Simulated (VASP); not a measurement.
# Na3In (I4/mmm) in VASP: notebook

The runs below take Na3In through single point, with r2SCAN.

All numbers are computed with VASP 6.6.1; they aren't measurements. Logs are shortened: lines on timing, memory, paths and dates and some standing lists are left out, and cuts for length are marked.

### 1 The cell of the first run

The structure is tetragonal, space group I4/mmm (No. 139). Conventional cell: a = 5.502 Å, b = 5.502 Å, c = 7.664 Å, α = 90.00°, β = 90.00°, γ = 90.00°. Na (site symmetry -4m2) has 10 Na at 3.35 to 3.89 Å and 4 In at 3.35 Å within 4.4 Å. Within 4.4 Å of Na (site symmetry 4/mmm) lie 8 Na at 3.35 Å and 6 In at 3.83 to 3.89 Å. In (site symmetry 4/mmm) has 14 Na at 3.35 to 3.89 Å within 4.4 Å.

### 2 Single point, r2SCAN

Input file POSCAR:

```
Na3In
1.0
    0.0000000000      3.8904590000      3.8321021150
    3.8904590000      0.0000000000      3.8321021150
    3.8904590000      3.8904590000      0.0000000000
Na In
3 1
Direct
    0.2500000000      0.2500000000      0.2500000000
    0.7500000000      0.7500000000      0.7500000000
    0.5000000000      0.5000000000      0.5000000000
    0.0000000000      0.0000000000      0.0000000000
```

Input file INCAR.step1:

```
PREC = Accurate
ENCUT = 520
ISMEAR = 1
SIGMA = 0.1
LREAL = F
LASPH = T
NELM = 80
NBANDS = 25
GGA = PE
ALGO = Normal
EDIFF = 1E-4
LWAVE = T
LCHARG = F
```

Input file INCAR.step2:

```
PREC = Accurate
ENCUT = 520
EDIFF = 1E-6
ISMEAR = 1
SIGMA = 0.1
LREAL = F
LASPH = T
NELM = 80
ALGO = Normal
ISIF = 2
LWAVE = F
LCHARG = F
METAGGA = R2SCAN
LMIXTAU = T
NBANDS = 25
ISTART = 1
```

Input file KPOINTS:

```
regular mesh
0
Gamma
  8 8 8
```

Potentials or basis: VASP PAW PBE potentials, release 64 (Na_pv, In_d).

Command:

```bash
$ cat potpaw_PBE.64/Na_pv/POTCAR potpaw_PBE.64/In_d/POTCAR > POTCAR
$ cp INCAR.step1 INCAR
$ mpirun -np 1 vasp_std > vasp.out
$ cp INCAR.step2 INCAR
$ mpirun -np 1 vasp_std > vasp.out
```

OUTCAR:

```text
PREC = Accurate
   ENCUT = 520
   EDIFF = 1E-6
   ISMEAR = 1
   LREAL = F
   LASPH = T
   NELM = 80
   ISIF = 2
   METAGGA = R2SCAN
   ISTART = 1

 ion  position               nearest neighbor table
   1  0.250  0.250  0.250-   4 3.35   4 3.35   4 3.35   4 3.35
   2  0.750  0.750  0.750-   4 3.35   4 3.35   4 3.35   4 3.35
   3  0.500  0.500  0.500-
   4  0.000  0.000  0.000-   2 3.35   2 3.35   2 3.35   1 3.35   2 3.35   1 3.35   1 3.35   1 3.35

  LATTYP: Found a body centered tetragonal cell.
 ALAT       =     5.5019398817
 C/A-ratio  =     1.3930003589

  Lattice vectors:

 A1 = (   0.0000000000,  -3.8904590000,  -3.8321021150)
 A2 = (   0.0000000000,   3.8904590000,  -3.8321021150)
 A3 = (   3.8904590000,   0.0000000000,   3.8321021150)

Analysis of symmetry for initial positions (statically):
=====================================================================
 Subroutine PRICEL returns:
 Original cell was already a primitive cell.

 Routine SETGRP: Setting up the symmetry group for a
 body centered tetragonal supercell.

 Subroutine GETGRP returns: Found 16 space group operations
 (whereof 16 operations were pure point group operations)
 out of a pool of 16 trial point group operations.

The static configuration has the point symmetry D_4h.

Analysis of symmetry for dynamics (positions and initial velocities):
=====================================================================
 Subroutine PRICEL returns:
 Original cell was already a primitive cell.

 Routine SETGRP: Setting up the symmetry group for a
 body centered tetragonal supercell.

 Subroutine GETGRP returns: Found 16 space group operations
 (whereof 16 operations were pure point group operations)
 out of a pool of 16 trial point group operations.

The dynamic configuration has the point symmetry D_4h.

 Subroutine INISYM returns: Found 16 space group operations
 (whereof 16 operations are pure point group operations),
 and found     1 'primitive' translations

----------------------------------------------------------------------------------------

                                     Primitive cell

  volume of cell :     116.0029

  direct lattice vectors                    reciprocal lattice vectors
     0.000000000  3.890459000  3.832102115    -0.128519540  0.128519540  0.130476690
     3.890459000  0.000000000  3.832102115     0.128519540 -0.128519540  0.130476690
     3.890459000  3.890459000  0.000000000     0.128519540  0.128519540 -0.130476690

  length of vectors
     5.460831242  5.460831242  5.501939882     0.223738041  0.223738041  0.223738041

  position of ions in fractional coordinates (direct lattice)
     0.250000000  0.250000000  0.250000000
     0.750000000  0.750000000  0.750000000
     0.500000000  0.500000000  0.500000000
     0.000000000  0.000000000  0.000000000

  ion indices of the primitive-cell ions
   primitive index   ion index
                 1           1
                 2           2
                 3           3
                 4           4

----------------------------------------------------------------------------------------

 KPOINTS: regular mesh

Automatic generation of k-mesh.
 Grid dimensions read from file:
 generate k-points for:    8    8    8

 Generating k-lattice:

  Cartesian coordinates                     Fractional coordinates (reciprocal lattice)
    -0.016064942  0.016064942  0.016309586     0.125000000  0.000000000  0.000000000
     0.016064942 -0.016064942  0.016309586     0.000000000  0.125000000  0.000000000
     0.016064942  0.016064942 -0.016309586     0.000000000  0.000000000  0.125000000

  Length of vectors
     0.027967255  0.027967255  0.027967255

  Shift w.r.t. Gamma in fractional coordinates (k-lattice)
     0.000000000  0.000000000  0.000000000

 Subroutine IBZKPT returns following result:
 ===========================================

 Found     59 irreducible k-points:

 Following reciprocal coordinates:
            Coordinates               Weight
  0.000000  0.000000  0.000000      1.000000
  0.125000 -0.000000  0.000000      8.000000
  0.250000 -0.000000  0.000000      8.000000
  0.375000  0.000000  0.000000      8.000000
  0.500000 -0.000000  0.000000      4.000000
  0.125000  0.125000  0.000000      2.000000
[... 16 lines left out ...]
  0.250000 -0.000000  0.125000     16.000000
  0.375000  0.000000  0.125000     16.000000
 [... further k-points ...]
   k-points           NKPTS =     59   k-points in BZ     NKDIM =     59   number of bands    NBANDS=     25
   number of dos      NEDOS =    301   number of ions     NIONS =      4
   total plane-waves  NPLWV =  74088
   dimension x,y,z NGX =    42 NGY =   42 NGZ =   42
   dimension x,y,z NGXF=    84 NGYF=   84 NGZF=   84
   ions per type =               3   1
   NGX,Y,Z   is equivalent  to a cutoff of  12.79, 12.79, 12.69 a.u.
   NGXF,Y,Z  is equivalent  to a cutoff of  25.57, 25.57, 25.38 a.u.
 SYSTEM =  unknown system
   PREC   = accura    normal or accurate (medium, high low for compatibility)
   ISTART =      1    job   : 0-new  1-cont  2-samecut
   ICHARG =      0    charge: 1-file 2-atom 10-const
   ISPIN  =      1    spin polarized calculation?
   LNONCOLLINEAR =      F non collinear calculations
   LSORBIT =      F    spin-orbit coupling
   LASPH  =      T    aspherical Exc in radial PAW
   ENCUT  =  520.0 eV  38.22 Ry    6.18 a.u.  10.15 10.15 10.23*2*pi/ulx,y,z
   NELM   =     80;   NELMIN=  2; NELMDL=  0     # of ELM steps
   EDIFF  = 0.1E-05   stopping-criterion for ELM
   LREAL  =      F    real-space projection
   EDIFFG = 0.1E-04   stopping-criterion for IOM
   NSW    =      0    number of steps for IOM
   IBRION =     -1    ionic relax: 0-MD 1-quasi-New 2-CG
   NFREE  =      0    steps in history (QN), initial steepest desc. (CG)
   ISIF   =      2    stress and relaxation
   ISYM   =      2    0-nonsym 1-usesym 2-fastsym
   POTIM  = 0.5000    time-step for ionic-motion
   TEBEG  =    0.0;   TEEND  =   0.0 temperature during run
   PSTRESS=    0.0 pullay stress
   NELECT =      34.0000    total number of electrons
   NUPDOWN=      -1.0000    fix difference up-down
   EMIN   =  10.00;   EMAX   =-10.00  energy-range for DOS
   EFERMI =   0.00;   METHOD = LEGACY
   ISMEAR =     1;   SIGMA  =   0.10  broadening in eV -4-tet -1-fermi 0-gaus
   EFERMI_NEDOS =   21; number of points for ismear=-14 and -15
   IALGO  =     38    algorithm
   IMIX   =      4    mixing-type and parameters
     AMIX     =   0.40;   BMIX     =  1.00
     AMIX_MAG =   1.60;   BMIX_MAG =  1.00
  volume/ion in A,a.u.               =      29.00       195.71
  Fermi-wavevector in a.u.,A,eV,Ry     =   1.087456  2.054993 16.089703  1.182560
  Thomas-Fermi vector in A             =   2.223615
   LORBIT       =      0    0 simple, 1 ext, 2 COOP (PROOUT), +10 PAW based schemes
   METAGGA = R2SCAN    functional components
   LHFCALC =     F    Hartree Fock is set to
   AEXX    =    0.0000 exact exchange contribution
   IVDW    =     0    specifies the selected vdW correction
   LEPSILON=     F    determine dielectric tensor
   LRPA    =     F    only Hartree local field effects (RPA)
 non-spin polarized calculation
 Methfessel and Paxton  Order N= 1 SIGMA  =   0.10
  energy-cutoff  :      520.00
  volume of cell :      116.00
 maximum number of plane-waves:      3154
 NGX is ok and might be reduce to    42
   NGX = 21   NGY = 21   NGZ = 21

 number of electron      34.0000030 magnetization

 Free energy of the ion-electron system (eV)
  ---------------------------------------------------
  ext. energy  EPLUGINS =         0.00000000
  ---------------------------------------------------
  free energy    TOTEN  =       -33.61273249 eV

  energy without entropy =      -33.61233285  energy(sigma->0) =      -33.61259928

 E-fermi :   2.1409     XC(G=0):  -8.3547

 val. band max:        2.1303686245   @ k =  -0.3750   0.1250   0.0000
 cond. band min:       2.1667359081   @ k =  -0.2500   0.0000   0.1250
 fundamental gap:      0.0363672836
 Fermi energy:         2.1409089167

 k-point     1 :       0.0000    0.0000    0.0000
  band No.  band energies     occupation
      1     -23.8294      2.00000
      2     -23.8290      2.00000
      3     -23.8272      2.00000
      4     -23.3547      2.00000
      5     -23.3518      2.00000
      6     -23.3514      2.00000
[... 17 lines left out ...]
     24       7.6615      0.00000
     25       7.8460      0.00000

 k-point     2 :       0.1250   -0.0000    0.0000
  band No.  band energies     occupation
      1     -23.8295      2.00000
      2     -23.8291      2.00000
      3     -23.8273      2.00000
      4     -23.3541      2.00000
      5     -23.3513      2.00000
      6     -23.3509      2.00000
[... 17 lines left out ...]
     24       6.8760      0.00000
     25       7.7395      0.00000

 k-point     3 :       0.2500   -0.0000    0.0000
  band No.  band energies     occupation
      1     -23.8296      2.00000
      2     -23.8292      2.00000
      3     -23.8275      2.00000
      4     -23.3525      2.00000
      5     -23.3500      2.00000
      6     -23.3495      2.00000
[... 17 lines left out ...]
     24       7.0730      0.00000
     25       7.5927      0.00000

 k-point     4 :       0.3750    0.0000    0.0000
  band No.  band energies     occupation
      1     -23.8298      2.00000
      2     -23.8294      2.00000
      3     -23.8276      2.00000
      4     -23.3503      2.00000
      5     -23.3481      2.00000
      6     -23.3478      2.00000
[... 17 lines left out ...]
     24       8.1367      0.00000
     25       8.9345      0.00000
[... 477 lines left out ...]
 k-point    22 :       0.1250    0.0000    0.1250
  band No.  band energies     occupation
      1     -23.8295      2.00000
      2     -23.8291      2.00000
      3     -23.8274      2.00000
      4     -23.3547      2.00000
      5     -23.3516      2.00000
      6     -23.3496      2.00000
[... 17 lines left out ...]
     24       7.7762      0.00000
     25       8.0669      0.00000

 k-point    23 :       0.2500   -0.0000    0.1250
  band No.  band energies     occupation
      1     -23.8296      2.00000
      2     -23.8291      2.00000
      3     -23.8275      2.00000
      4     -23.3541      2.00000
      5     -23.3511      2.00000
      6     -23.3475      2.00000
[... 17 lines left out ...]
     24       7.6331      0.00000
     25       8.0911      0.00000

 k-point    24 :       0.3750    0.0000    0.1250
  band No.  band energies     occupation
      1     -23.8298      2.00000
      2     -23.8293      2.00000
      3     -23.8277      2.00000
      4     -23.3526      2.00000
      5     -23.3500      2.00000
      6     -23.3472      2.00000
[... 17 lines left out ...]
     24       8.5211      0.00000
     25       8.9598      0.00000

 [... further k-points ...]

------------------------ aborting loop because EDIFF is reached ----------------------------------------

  FORCE on cell =-STRESS in cart. coord.  units (eV):
  Direction    XX          YY          ZZ          XY          YZ          ZX
  --------------------------------------------------------------------------------------
  -------------------------------------------------------------------------------------
  Total        0.0537089      0.0537089      0.0003230      0.0000000      0.0000000     -0.0000000
  in kB        0.7418015      0.7418015      0.0044611      0.0000000      0.0000000     -0.0000000
  external PRESSURE =       0.4960214 kB  Pullay stress =       0.0000000 kB

 VOLUME and BASIS-vectors are now :
 -----------------------------------------------------------------------------
  energy-cutoff  :      520.00
  volume of cell :      116.00
      direct lattice vectors                 reciprocal lattice vectors
     0.000000000  3.890459000  3.832102115    -0.128519540  0.128519540  0.130476690
     3.890459000  0.000000000  3.832102115     0.128519540 -0.128519540  0.130476690
     3.890459000  3.890459000  0.000000000     0.128519540  0.128519540 -0.130476690

 POSITION                                       TOTAL-FORCE (eV/Angst)
 -----------------------------------------------------------------------------------
      1.94523      1.94523      1.91605         0.000000      0.000000     -0.000000
      5.83569      5.83569      5.74815         0.000000      0.000000     -0.000000
      3.89046      3.89046      3.83210        -0.000000     -0.000000     -0.000000
      0.00000      0.00000      0.00000        -0.000000     -0.000000      0.000000
 -----------------------------------------------------------------------------------
    total drift:                               -0.000000     -0.000000      0.000000

  FREE ENERGIE OF THE ION-ELECTRON SYSTEM (eV)
  ---------------------------------------------------
  free  energy   TOTEN  =       -33.6127324923 eV

  energy  without entropy=      -33.6123328526  energy(sigma->0) =      -33.61259928
```

It took 10 min on 1 thread of Intel Xeon Platinum 8259CL at 2.50GHz (Skylake/Cascade Lake), shared host; peak memory 0.38 GiB.

Results:

* Free energy: -33.6127 eV
* Pressure: 0.0 GPa
* Band gap on the k mesh: zero (bands 17 and 18 overlap by 2.20 eV)

Caveat: the PAW data sets were made with another functional, which shifts forces and pressure a little; spin-orbit coupling is left out, which moves the levels of the heavy elements.

### 3 Single point, r2SCAN

This run uses another cell than the first one, of 29.88 Å³/atom.

POSCAR, as its differences from that of step 2:

```diff
@@ -2,4 +2,4 @@
 1.0
-    0.0000000000      3.8904590000      3.8321021150
-    3.8904590000      0.0000000000      3.8321021150
+    0.0000000000      3.8904590000      3.9488158850
+    3.8904590000      0.0000000000      3.9488158850
     3.8904590000      3.8904590000      0.0000000000
```

Input file INCAR.step1:

```
PREC = Accurate ; ENCUT = 520
ISMEAR = 1 ; SIGMA = 0.1
LREAL = False ; LASPH = True
NELM = 80 ; NBANDS = 25
GGA = PE ; ALGO = Normal
EDIFF = 1E-4 ; LWAVE = True
LCHARG = False
```

Input file INCAR.step2:

```
PREC = Accurate ; ENCUT = 520
EDIFF = 1E-6 ; ISMEAR = 1
SIGMA = 0.1 ; LREAL = False
LASPH = True ; NELM = 80
ALGO = Normal ; ISIF = 2
LWAVE = False ; LCHARG = False
METAGGA = R2SCAN ; LMIXTAU = True
NBANDS = 25 ; ISTART = 1
```

KPOINTS is that of step 2.

Potentials or basis: VASP PAW PBE potentials, release 64 (Na_pv, In_d).

Command:

```bash
$ cat potpaw_PBE.64/Na_pv/POTCAR potpaw_PBE.64/In_d/POTCAR > POTCAR
$ cp INCAR.step1 INCAR
$ mpirun -np 1 vasp_std > vasp.out
$ cp INCAR.step2 INCAR
$ mpirun -np 1 vasp_std > vasp.out
```

Run time: 12 min. Hardware: 1 thread of Intel Xeon Platinum 8259CL at 2.50GHz (Skylake/Cascade Lake), shared host; peak memory 0.38 GiB.

Results (log left out):

| Item | Value |
| --- | --- |
| Free energy | -33.6083 eV |
| Pressure | -0.4 GPa |
| Band gap on the k mesh | zero (bands 17 and 18 overlap by 2.15 eV) |

Levels at points of the mesh, in eV from the Fermi level:
```tsv
k point	band 13	band 14	band 15	band 16	band 17	band 18	band 19	band 20	band 21	band 22
(0.00, 0.00, 0.00)	-14.82	-14.82	-6.13	1.13	1.13	1.14	1.70	3.61	3.61	3.61
(0.50, 0.00, 0.00)	-14.82	-14.81	-5.26	-2.42	0.67	0.73	2.21	2.96	3.05	4.44
(0.50, 0.50, 0.00)	-14.82	-14.82	-5.01	-2.00	-0.26	-0.26	0.73	2.21	6.74	6.74
(0.50, 0.00, 0.50)	-14.82	-14.81	-4.97	-1.95	-0.33	-0.31	0.68	2.14	6.54	6.82
```

Caveat: the PAW data sets were made with another functional, which shifts forces and pressure a little; spin-orbit coupling is left out, which moves the levels of the heavy elements.

### 4 Single point, r2SCAN

This run uses another cell than the first one, of 30.33 Å³/atom.

POSCAR, as its differences from that of step 3:

```diff
@@ -2,4 +2,4 @@
 1.0
-    0.0000000000      3.8904590000      3.9488158850
-    3.8904590000      0.0000000000      3.9488158850
+    0.0000000000      3.8904590000      4.0071727700
+    3.8904590000      0.0000000000      4.0071727700
     3.8904590000      3.8904590000      0.0000000000
```

Input file INCAR.step1:

```
SYSTEM = Na3In
  PREC = Accurate
  ENCUT = 520
  ISMEAR = 1
  SIGMA = 0.1
  LREAL = .FALSE.
  LASPH = .TRUE.
  NELM = 80
  NBANDS = 25
  GGA = PE
  ALGO = Normal
  EDIFF = 1E-4
  LWAVE = .TRUE.
  LCHARG = .FALSE.
```

Input file INCAR.step2:

```
SYSTEM = Na3In
  PREC = Accurate
  ENCUT = 520
  EDIFF = 1E-6
  ISMEAR = 1
  SIGMA = 0.1
  LREAL = .FALSE.
  LASPH = .TRUE.
  NELM = 80
  ALGO = Normal
  ISIF = 2
  LWAVE = .FALSE.
  LCHARG = .FALSE.
  METAGGA = R2SCAN
  LMIXTAU = .TRUE.
  NBANDS = 25
  ISTART = 1
```

Input file KPOINTS:

```
regular mesh
0
G
  8 8 8
  0 0 0
```

Command:

```bash
$ cat potpaw_PBE.64/Na_pv/POTCAR potpaw_PBE.64/In_d/POTCAR > POTCAR
$ cp INCAR.step1 INCAR
$ mpirun -np 1 vasp_std > vasp.out
$ cp INCAR.step2 INCAR
$ mpirun -np 1 vasp_std > vasp.out
```

Run time: 11 min. Hardware: 1 thread of Intel Xeon Platinum 8259CL at 2.50GHz (Skylake/Cascade Lake), shared host; peak memory 0.38 GiB.

Results (log left out):

| Item | Value |
| --- | --- |
| Free energy | -33.6026 eV |
| Pressure | -0.6 GPa |
| Band gap on the k mesh | zero (bands 17 and 18 overlap by 2.13 eV) |

Levels at points of the mesh, in eV from the Fermi level:
```csv
k point,band 14,band 15,band 16,band 17,band 18,band 19,band 20,band 21
"(0.00, 0.00, 0.00)",-14.81,-6.09,1.12,1.12,1.13,1.63,3.59,3.59
"(0.50, 0.00, 0.00)",-14.81,-5.24,-2.39,0.64,0.77,2.15,2.92,3.08
"(0.50, 0.50, 0.00)",-14.82,-5.01,-2.01,-0.21,-0.21,0.74,2.24,6.71
"(0.50, 0.00, 0.50)",-14.81,-4.95,-1.91,-0.35,-0.30,0.66,2.10,6.32
```

Caveat: the PAW data sets were made with another functional, which shifts forces and pressure a little; spin-orbit coupling is left out, which moves the levels of the heavy elements.

### 5 Overview

| cell | gap on the mesh (eV) | pressure (GPa) |
| --- | --- | --- |
| a = 5.461, b = 5.461, c = 5.502 Å, angles 59.8, 59.8, 60.5°, 4 atoms | none | 0.0 |
| a = 5.543, b = 5.543, c = 5.502 Å, angles 60.2, 60.2, 59.5°, 4 atoms | none | -0.4 |
| a = 5.585, b = 5.585, c = 5.502 Å, angles 60.5, 60.5, 59.0°, 4 atoms | none | -0.6 |

Alike in all rows: task single point; level r2SCAN; potentials or basis VASP PAW PBE potentials, release 64 (Na_pv, In_d); no spin polarisation; k mesh 8 × 8 × 8; cutoff (eV) 520; smearing methfessel-paxton 0.1 eV.

Caveats: the PAW data sets were made with another functional, which shifts forces and pressure a little; spin-orbit coupling is left out, which moves the levels of the heavy elements.

Total energies depend on the potentials used, so only differences within one code and one set of settings carry meaning.

The gap in the log of VASP goes by the Fermi energy; the results here count the filled bands.